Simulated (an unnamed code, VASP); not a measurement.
## Cross-check of InSe between VASP and the unnamed code

One calculation is typed for both programs; each brings its own data sets. How far apart do they land? Of the first pair: The structure shown is the start of the unnamed-code relaxation below; VASP solves that cell, so the two are compared at the walk's first step.

Main program and level: unnamed code; plane waves, with VASP 6.6.1 beside it; PBEsol and LDA.

### Step 1. Starting point

The cell holds 4 atoms: 2 Se and 2 In. Cell: a = 4.000 Å, b = 4.000 Å, c = 21.358 Å, α = 90.0°, β = 90.0°, γ = 120.0°. It derives from InSe. Vacuum lies along c.

### Step 2. The unnamed code: relaxation, PBEsol

The unnamed code runs on its default PAW (the set named soft_2) files.

The two programs are compared at the cell with which this relaxation starts, whose forces are those of its first step.

The input, input.yaml:

```yaml
crystal:
  lattice:
    - [4.0, 0.0, 0.0]
    - [-2.0, 3.464101615, 0.0]
    - [0.0, 0.0, 21.357712]
  atoms:
    - { symbol: Se, position: [0.333333333, 0.666666667, 0.625428042] }
    - { symbol: In, position: [0.666666667, 0.333333333, 0.566112512] }
    - { symbol: In, position: [0.666666667, 0.333333333, 0.434045557] }
    - { symbol: Se, position: [0.333333333, 0.666666667, 0.374571958] }
kpoints:
  mp_grid: { grid: [12, 12, 1] }
scf:
  occupations: { method: fermi_dirac, width: 0.02 }
  n_extra_bands: 8
hamiltonian:
  xc: pbesol
  pseudopotentials: { kind: paw }
output:
  forces: true
  write_potential: true
  volumetric_format: []
relax:
  f_tol: 0.01
  max_steps: 40
  cell: { fix: [c, alpha, beta] }
```

Run with:

```bash
dft run input.yaml --threads 4 --pin off --max-ram 8192MiB --backend cpu --events-out ev --progress --plain --runs-dir out
```

Numbers of over 12 decimals in the logs are rounded to 6 here.

What it wrote:

```text
scf.n_extra_bands = 8 over 29 filled bands (N_el = 58.0): the run solves 37 bands
Engine: dft, x86_64-unknown-linux-gnu
Pseudopotentials: kind: paw
Pseudopotential: Se, paw, valence charge 16, recommended cutoff 420 eV (normal), Se.paw
Pseudopotential: In, paw, valence charge 13, recommended cutoff 420 eV (normal), In.paw
Functional definition: PBEsol
  exchange = pbesol_x
  correlation = pbesol_c
Crystal: 4 atoms, lattice volume = 295.941 Å³
Basis set: ecut = 420 eV, 5795 PW (Γ), exchange–correlation on 54×54×288 points (8 copies of the dense FFT grid, shifted against one another)
Bands: 37, of which v1, the nominal top of the filled ones, is band 29 counted from 1 (28 counted from 0)
Symmetry: 6 space group operations
Space group: P3m1 (ITA 156), of the structure as read, at distance tolerance 6.7e-5 Å
k-points: 19 of 144 (time reversal used)
Non-local potential: Se, projectors of the file, l = 0: 2, l = 1: 2, l = 2: 3, l = 3: 1
Non-local potential: In, projectors of the file, l = 0: 2, l = 1: 2, l = 2: 2, l = 3: 2
PAW form: soft (Blöchl's): semilocal exchange-correlation on the pseudo side does not see the compensation charge
PAW frozen core: Se, regenerated for the run's functional, and the local potential with it (the file was generated under x = pbe(κ = 0.804, μ = 0.219515), c = pbe(β = 0.066725))
PAW frozen core: In, regenerated for the run's functional, and the local potential with it (the file was generated under x = pbe(κ = 0.804, μ = 0.219515), c = pbe(β = 0.066725))
PAW one-centre angular grid: Se, 590 points (default); XC on 64 Gauss nodes
PAW one-centre angular grid: In, 590 points (default); XC on 64 Gauss nodes
Initial density: superposition of atomic densities (neutral atoms: chi_scale 0, normalization atom), corrected by the library's trained network
Initial wavefunctions: pseudopotential atomic-orbital guess
Functional: x = pbesol(κ = 0.804, μ = 0.123457), c = pbesol(β = 0.046)
SCF iter   1: F=—  HF=-21901.122895 eV  |F-HF|=—  |Δ(HF+E_count)|=         —  Δρ=3.03e-3  dr2=6.78e-2  ethr=1.77e-3  ⟨swp⟩=8.3  Hψ=3452  notcnv=0
preconditioner: auto → Resta (q_TF=auto, 2.079 Å⁻¹)  ε∞=1.8  [insulator: Δε(μ)=1.572 eV  Ē_g=14.477 eV  σ=0.020 eV  W_gap=1.00  n_scr=56 (ndim 8)  ℏωp=13.3 eV  f_vac=0.601  D(μ)=0.00/eV (n_scr^D=0)  ε∞_Penn≈1.8  vacuum switching on, ρ_ref=1.5e-2 e/Å³]
SCF iter   2: F=—  HF=-21901.112193 eV  |F-HF|=—  |Δ(HF+E_count)|=   1.07e-2  Δρ=1.23e-3  dr2=1.87e-2  ethr=1.17e-4  ⟨swp⟩=3.1  Hψ=1135  notcnv=0  defer=54
SCF iter   3: F=—  HF=-21901.109107 eV  |F-HF|=—  |Δ(HF+E_count)|=   3.09e-3  Δρ=5.57e-4  dr2=1.13e-3  ethr=3.22e-5  ⟨swp⟩=3.0  Hψ=898  notcnv=0  defer=54
SCF iter   4: F=—  HF=-21901.109228 eV  |F-HF|=—  |Δ(HF+E_count)|=   1.21e-4  Δρ=1.93e-4  dr2=1.03e-4  ethr=1.94e-6  ⟨swp⟩=2.1  Hψ=1020  notcnv=0  defer=54
SCF iter   5: F=—  HF=-21901.109279 eV  |F-HF|=—  |Δ(HF+E_count)|=   5.04e-5  Δρ=5.31e-5  dr2=1.58e-5  ethr=1.78e-7  ⟨swp⟩=2.0  Hψ=1028  notcnv=0  defer=54
SCF iter   6: F=—  HF=-21901.109335 eV  |F-HF|=—  |Δ(HF+E_count)|=   5.63e-5  Δρ=2.33e-5  dr2=1.31e-5  ethr=2.72e-8  ⟨swp⟩=2.0  Hψ=1038  notcnv=0  defer=54
SCF iter   7: F=—  HF=-21901.109333 eV  |F-HF|=—  |Δ(HF+E_count)|=   1.63e-6  Δρ=1.10e-5  dr2=4.82e-7  ethr=2.26e-8  ⟨swp⟩=1.5  Hψ=659  notcnv=0  defer=54
SCF iter   8: F=-21901.109334 eV  HF=-21901.109334 eV  |F-HF|=2.05e-8  |Δ(HF+E_count)|=   3.57e-7  Δρ=4.36e-6  dr2=7.40e-8  ethr=1.72e-10  ⟨swp⟩=10.0  Hψ=4765  notcnv=0
SCF 1 converged in 8 iterations: F = -21901.109334 eV  dr2 = 7.40e-8
  greatest PAW one-centre occupation: 1.000 electrons in one spin orbital (limit 2), on the Se atom at site 0 (counted from 0), in its partial waves of l = 2
relax step   1: F+E_penalty+E_count = -21901.10933357 eV  Δ(F+E_penalty+E_count) = +0.000e0 eV  max|allowed force component| = 3.101e-1 eV/Å  Δτ_max = 0.0000 Å  P = -0.030 GPa  Ω = 295.941 Å³  fix = [c, alpha, beta]  reactions: c -0.237 GPa  (8 SCF iters, dr2 threshold 1.00e-7 eV, accepted)
[...]
relax step   3: F+E_penalty+E_count = -21901.11543854 eV  Δ(F+E_penalty+E_count) = -6.105e-3 eV  max|allowed force component| = 3.890e-2 eV/Å  Δτ_max = 0.0192 Å  P = -0.047 GPa  Ω = 295.190 Å³  energy of the carried Pulay correction = +5.219e-5 eV  fix = [c, alpha, beta]  reactions: c -0.115 GPa  (11 SCF iters, accepted)
[...]
relax step   4: F+E_penalty+E_count = -21901.11580741 eV  Δ(F+E_penalty+E_count) = -3.689e-4 eV  max|allowed force component| = 3.023e-3 eV/Å  Δτ_max = 0.0084 Å  P = -0.001 GPa  Ω = 295.305 Å³  energy of the carried Pulay correction = +4.417e-5 eV  fix = [c, alpha, beta]  reactions: c -0.006 GPa  (7 SCF iters, dr2 threshold 9.46e-8 eV, accepted)
[...]
relax step   5: F+E_penalty+E_count = -21901.11575501 eV  Δ(F+E_penalty+E_count) = +5.240e-5 eV  max|allowed force component| = 3.066e-3 eV/Å  Δτ_max = 0.0000 Å  P = -0.001 GPa  Ω = 295.305 Å³  fix = [c, alpha, beta]  reactions: c -0.005 GPa  stress off target by 1.41e-3 GPa on what of the cell is left free  SCF on the basis re-selected at this cell (its energy is not comparable with the rows above)  (5 SCF iters)
basis re-selected at this cell: Δ(F+E_penalty+E_count) = +5.240e-5 eV, ΔP = +0.000 GPa vs the last step (what re-selecting the basis moved, of the pressure what is left beyond the Pulay correction that the steps carried, after the strain that the cell walked since its last selection, with what the two solves' SCF thresholds leave and, on support functions, any second-order correction that the steps lacked; it is no m [...]
SCF converged after 5 iterations
Free energy (F): -21901.115755 eV
Harris-Foulkes:  -21901.115755 eV  (|F-HF|=7.28e-12)
Internal energy: -21901.115755 eV  (E = F + TS)
E sigma→0 (E₀):  -21901.115755 eV
Fermi energy:    -0.254476 eV
--- Per-component energies (eV) ---
  E_band       = -1352.920188
  E_kinetic    = 723.208209
  E_local      = -39756.790887  (includes V_loc(G=0)·N_el)
  E_nonlocal   = -448.507042
  E_hartree    = 19347.219640
  E_xc         = -632.721709
  E_vxc        = -394.718685  (∫ρ·V_xc dr)
  E_paw        = -11904.139700  (= ΣΔE_a)
  E_vpaw       = -170.549887  (= ΣTr[D̂ρ^β])
  E_aug_tail   = -0.001156  (compensation charges beyond the density's cutoff)
  E_ewald      = 10768.128184
  E_core_change = 2.488706  (= ΣΔE_core)
  E_smearing   = -0.000000  (= −TS)
  E_closure    = -0.000000  (closes the sum)
  Σ components = -21901.115755   (vs F -21901.115755, Δ=0.00e0)
--- Forces (eV/Å), atoms counted from 1 ---
  atom   1  Se     0.00000000     0.00000000    -0.00026731
  atom   2  In     0.00000000     0.00000000    -0.00306556
  atom   3  In     0.00000000     0.00000000     0.00298417
  atom   4  Se     0.00000000     0.00000000     0.00034852
  max |Σ_I F_I| component: 1.79e-7 eV/Å
--- Stress (GPa, compression-positive) ---
        0.001409       0.000000       0.000000
        0.000000       0.001409       0.000000
        0.000000       0.000000      -0.005491
  P = ⅓ Tr σ = -0.0009 GPa (-0.009 kbar)
--- Band table (eV; the first three rows and the last of 19) ---
  k-point 0: bands = [... 25 lower, -1.5582, -1.4804, -1.4804, -1.1833, 0.5409, 1.7031, 3.9930, 3.9930, ... 4 higher]
  k-point 1: bands = [... 25 lower, -1.9009, -1.6491, -1.5605, -1.1327, 0.9303, 2.1050, 3.5684, 4.0679, ... 4 higher]
  k-point 2: bands = [... 25 lower, -2.5558, -1.8798, -1.7655, -1.1083, 1.5008, 2.3799, 3.3297, 4.2056, ... 4 higher]
  k-point 18: bands = [... 25 lower, -3.9541, -2.8863, -2.4034, -2.2065, 1.4073, 2.0958, 2.9396, 3.9196, ... 4 higher]
--- Relaxed structure (4 steps of the walk, 3 accepted, 1 SCFs on fresh bases) ---
  F+E_penalty+E_count = -21901.11575501 eV   max|allowed force component| = 3.066e-3 eV/Å   (the final SCF, on the basis selected at the relaxed cell)
  cell:  # Å, volume = 295.3053 Å³
    - [3.995701, -1.59111670923391e-19, 0]
    - [-1.997850, 3.460378, 0]
    - [0, 0, 21.357712]
  atoms:
    - { symbol: Se, position: [0.333333, 0.666667, 0.625059] }
    - { symbol: In, position: [0.666667, 0.333333, 0.564975] }
    - { symbol: In, position: [0.666667, 0.333333, 0.435104] }
    - { symbol: Se, position: [0.333333, 0.666667, 0.375020] }
```

It took 43 s on 4 threads of AMD EPYC (Zen 3), shared host; peak memory 0.7 GiB.

### Step 3. VASP: single point, PBEsol, start cell, pair 1

The same cell, functional, mesh and smearing now go to VASP, with its own data sets.

Lines of VASP's logs that name or quote its potential files are left out.

The input, INCAR:

```
SYSTEM = InSe
PREC = Accurate
ENCUT = 400
EDIFF = 1E-06
NELM = 120
ISMEAR = -1
SIGMA = 0.02
LREAL = .FALSE.
ALGO = Normal
GGA = PS
NBANDS = 25
LORBIT = 11
LWAVE = .FALSE.
LCHARG = .FALSE.
ISIF = 2
LASPH = .TRUE.
GGA_COMPAT = .FALSE.
EFERMI = MIDGAP
KPAR = 2
```

The input, POSCAR:

```
InSe
1.0
    4.0000000000      0.0000000000      0.0000000000
   -2.0000000000      3.4641020000      0.0000000000
    0.0000000000      0.0000000000     21.3577120000
Se In
2 2
Direct
    0.3333332852      0.6666665704      0.6254280421
    0.3333332852      0.6666665704      0.3745719579
    0.6666667148      0.3333334296      0.5661125124
    0.6666667148      0.3333334296      0.4340455569
```

The input, KPOINTS:

```
Automatic mesh
0
Gamma
12 12 1
0 0 0
```

PAW data sets: Se and In_d (PBE family, release 64).

Run with:

```bash
mpirun -np 2 vasp_std
```

What it wrote:

```text
[banner, memory and clock lines left out]
running    2 mpi-ranks, on    1 nodes
 distrk:  each k-point on    1 cores,    2 groups
 distr:  one band on    1 cores,    1 groups

 POSCAR found type information on POSCAR SeIn
 POSCAR found :  2 types and       4 ions
|                                                                             |
|               ----> ADVICE to this user running VASP <----                  |
|                                                                             |
|     You enforced a specific xc type in the INCAR file but a different       |
|     [... a line on the potential file left out ...]
|     I HOPE YOU KNOW WHAT YOU ARE DOING!                                     |
|                                                                             |

 LDA part: xc-table for (Slater+PW92), standard interpolation
 POSCAR, INCAR and KPOINTS ok, starting setup
 FFT: planning ... GRIDC
 FFT: planning ... GRID_SOFT
 FFT: planning ... GRID
 WAVECAR not read
 entering main loop
       N       E                     dE             d eps       ncg     rms          rms(c)
DAV:   1     0.287570090023E+03    0.28757E+03   -0.14212E+04  1030   0.106E+03
DAV:   2     0.153806936052E+02   -0.27219E+03   -0.26789E+03  1077   0.295E+02
DAV:   3    -0.150003666797E+02   -0.30381E+02   -0.30183E+02  1298   0.126E+02
DAV:   4    -0.159913040030E+02   -0.99094E+00   -0.98981E+00  1120   0.284E+01
DAV:   5    -0.160317121287E+02   -0.40408E-01   -0.40404E-01  1465   0.479E+00    0.661E+00
DAV:   6    -0.155900659294E+02    0.44165E+00   -0.94223E-01  1263   0.164E+01    0.396E+00
DAV:   7    -0.155553376949E+02    0.34728E-01   -0.44236E-01  1387   0.564E+00    0.836E-01
DAV:   8    -0.155502258895E+02    0.51118E-02   -0.49515E-02  1460   0.277E+00    0.608E-01
DAV:   9    -0.155503398557E+02   -0.11397E-03   -0.61837E-03  1095   0.401E-01    0.162E-01
DAV:  10    -0.155502583885E+02    0.81467E-04   -0.52244E-04  1577   0.248E-01    0.788E-02
DAV:  11    -0.155502171477E+02    0.41241E-04   -0.30995E-04  1144   0.107E-01    0.263E-02
DAV:  12    -0.155502287594E+02   -0.11612E-04   -0.25275E-05  1222   0.382E-02    0.167E-02
DAV:  13    -0.155502508977E+02   -0.22138E-04   -0.48928E-05  1045   0.297E-02    0.692E-03
DAV:  14    -0.155502676636E+02   -0.16766E-04   -0.42499E-06   962   0.227E-02    0.730E-03
DAV:  15    -0.155503264648E+02   -0.58801E-04   -0.92229E-06   869   0.111E-02    0.314E-03
DAV:  16    -0.155503431497E+02   -0.16685E-04   -0.14203E-06   925   0.514E-03    0.246E-03
DAV:  17    -0.155503583158E+02   -0.15166E-04   -0.59896E-07   842   0.404E-03    0.142E-03
DAV:  18    -0.155503684246E+02   -0.10109E-04   -0.15989E-06   887   0.670E-03    0.172E-03
DAV:  19    -0.155503754613E+02   -0.70368E-05   -0.12312E-07   787   0.268E-03    0.707E-04
DAV:  20    -0.155503851106E+02   -0.96493E-05   -0.32371E-07   708   0.152E-03    0.409E-04
DAV:  21    -0.155503879088E+02   -0.27982E-05   -0.12820E-07   827   0.155E-03    0.245E-04
DAV:  22    -0.155503886146E+02   -0.70581E-06   -0.21135E-08   735   0.732E-04
   1 F= -.15550389E+02 E0= -.15550389E+02  d E =-.118490E-18
```

Hardware: 2 MPI ranks of Intel Xeon Platinum 8488C (Sapphire Rapids), shared host.

OUTCAR, selected parts (step 3):

```text
ion  position               nearest neighbor table
   1  0.333  0.667  0.625-   3 2.63   3 2.63   3 2.63
   2  0.333  0.667  0.375-   4 2.64   4 2.64   4 2.64
   3  0.667  0.333  0.566-   1 2.63   1 2.63   1 2.63   4 2.82
   4  0.667  0.333  0.434-   2 2.64   2 2.64   2 2.64   3 2.82

  LATTYP: Found a hexagonal cell.
 ALAT       =     4.0000000000
 C/A-ratio  =     5.3394280000

 Subroutine GETGRP returns: Found  6 space group operations
 (whereof  6 operations were pure point group operations)

The static configuration has the point symmetry C_3v.

 Found     19 irreducible k-points:

   k-points           NKPTS =     19   k-points in BZ     NKDIM =     19   number of bands    NBANDS=     25

   dimension x,y,z NGX =    28 NGY =   28 NGZ =  140
   dimension x,y,z NGXF=    56 NGYF=   56 NGZF=  280

   ENCUT  =  400.0 eV  29.40 Ry    5.42 a.u.   6.52  6.52 34.83*2*pi/ulx,y,z

   NELECT =      38.0000    total number of electrons

 k-points in reciprocal lattice and weights: Automatic mesh
   0.00000000  0.00000000  0.00000000       0.007
   0.08333333  0.00000000  0.00000000       0.042
   0.16666667  0.00000000  0.00000000       0.042
   0.25000000  0.00000000  0.00000000       0.042
   0.33333333  0.00000000  0.00000000       0.042
   0.41666667  0.00000000  0.00000000       0.042
   0.50000000  0.00000000  0.00000000       0.021
   0.08333333  0.08333333  0.00000000       0.042
   0.16666667  0.08333333  0.00000000       0.083
[...]
0.33333333  0.25000000  0.00000000       0.083
   0.33333333  0.33333333  0.00000000       0.014

 average (electrostatic) potential at core
       1 -59.5816       2 -59.5732       3-102.5576       4-102.5514

 E-fermi :  -1.5468

 k-point     1 :       0.0000    0.0000    0.0000
  band No.  band energies     occupation
    ...
     15      -2.8477      2.00000
     16      -2.8477      2.00000
     17      -2.7739      2.00000
     18      -2.7739      2.00000
     19      -2.4110      2.00000
     20      -0.7657      0.00000
     21       0.3955      0.00000
     22       2.7563      0.00000
     23       2.7564      0.00000
     24       3.2802      0.00000
    ...

 k-point     2 :       0.0833    0.0000    0.0000
  band No.  band energies     occupation
    ...
     15      -3.2869      2.00000
     16      -3.1956      2.00000
     17      -2.9385      2.00000
     18      -2.8548      2.00000
     19      -2.3574      2.00000
     20      -0.3741      0.00000
     21       0.7980      0.00000
     22       2.3371      0.00000
     23       2.8366      0.00000
     24       3.3297      0.00000
    ...

 k-point     3 :       0.1667    0.0000    0.0000
  band No.  band energies     occupation
    ...
     15      -4.0866      2.00000
     16      -3.8465      2.00000
     17      -3.1689      2.00000
     18      -3.0614      2.00000
     19      -2.3282      2.00000
     20       0.1976      0.00000
     21       1.1154      0.00000
     22       2.0697      0.00000
     23       2.8988      0.00000
     24       2.9966      0.00000
    ...

  Total        0.1623505      0.1623505     -0.4225614      0.0000000      0.0000000      0.0000000
  in kB        0.8789392      0.8789394     -2.2876788      0.0000000      0.0000000      0.0000000
  external PRESSURE =      -0.1766001 kB  Pullay stress =       0.0000000 kB

  energy-cutoff  :      400.00
  volume of cell :      295.94
      direct lattice vectors                 reciprocal lattice vectors
     4.000000000  0.000000000  0.000000000     0.250000000  0.144337551  0.000000000
    -2.000000000  3.464102000  0.000000000     0.000000000  0.288675103  0.000000000
     0.000000000  0.000000000 21.357712000     0.000000000  0.000000000  0.046821495

 POSITION                                       TOTAL-FORCE (eV/Angst)
 -----------------------------------------------------------------------------------
      0.00000      2.30940     13.35771        -0.000000     -0.000000      0.108072
      0.00000      2.30940      8.00000         0.000000      0.000000     -0.085447
      2.00000      1.15470     12.09087        -0.000000     -0.000000     -0.329616
      2.00000      1.15470      9.27022        -0.000000      0.000000      0.306992
 -----------------------------------------------------------------------------------
    total drift:                               -0.000001     -0.000062      0.000256

  FREE ENERGIE OF THE ION-ELECTRON SYSTEM (eV)
  ---------------------------------------------------
  free  energy   TOTEN  =       -15.5503886146 eV

  energy  without entropy=      -15.5503886146  energy(sigma->0) =      -15.55038861

 total charge
# of ion       s       p       d       tot
------------------------------------------
    1        1.472   2.335   0.023   3.829
    2        1.472   2.334   0.022   3.828
    3        0.855   0.675   9.886  11.417
    4        0.855   0.674   9.886  11.415
--------------------------------------------------
tot          4.654   6.018  19.817  30.489

[... 3 further parts left out ...]
```

The gap is read on the k-mesh alone, so it is an upper bound where the band edges lie off the mesh. The PAW data sets were made with PBE, which is usual practice but a small mismatch for other functionals.

### Step 4. Differences

Known differences besides the potentials themselves: the data sets hold 58 valence electrons in the unnamed code (on its default PAW (the set named soft_2) files) and 38 in VASP; the cutoff is 420 eV in the unnamed code and 400 eV in VASP; the unnamed code makes its cores anew for this functional, VASP keeps those of its PBE data sets. Total energies have different zeros and are not compared.

Forces (eV/Å; atoms numbered as in POSCAR):

| atom | unnamed code x, y, z | VASP x, y, z |
| --- | --- | --- |
| Se1 | 0.000, 0.000, 0.087 | 0.000, 0.000, 0.108 |
| Se2 | 0.000, 0.000, -0.064 | 0.000, 0.000, -0.085 |
| In3 | 0.000, 0.000, -0.310 | 0.000, 0.000, -0.330 |
| In4 | 0.000, 0.000, 0.288 | 0.000, 0.000, 0.307 |

The forces differ by 12 meV/Å r.m.s., which is 8.7 % of the r.m.s. force of 0.136 eV/Å (both taken over all components). Where the cell holds vacuum, a pressure given here is an average over it and none of the material.

### Step 5. The unnamed code: relaxation, PBEsol

This run makes the geometry at which the two programs are then compared.

The structure compared here is the end of the unnamed-code relaxation.

This is the run of step 2 again, met here at its other cell.

(Continued in part 2 of 2.)

[Lines on the potential files, build, host, timing and source positions are cut from VASP's logs without a mark.]

[Logs are printed without paths, hosts, clocks, repeated set-up lines and the standing remarks that a program may print on its own settings, such as how far it seeks lower states.]

[Hosts, paths, dates, database ids (printed as entryN), source tags and the programs' standing remarks are cut or masked in the printed files.]

[VASP runs that did not converge can be left out without a line of their own.]
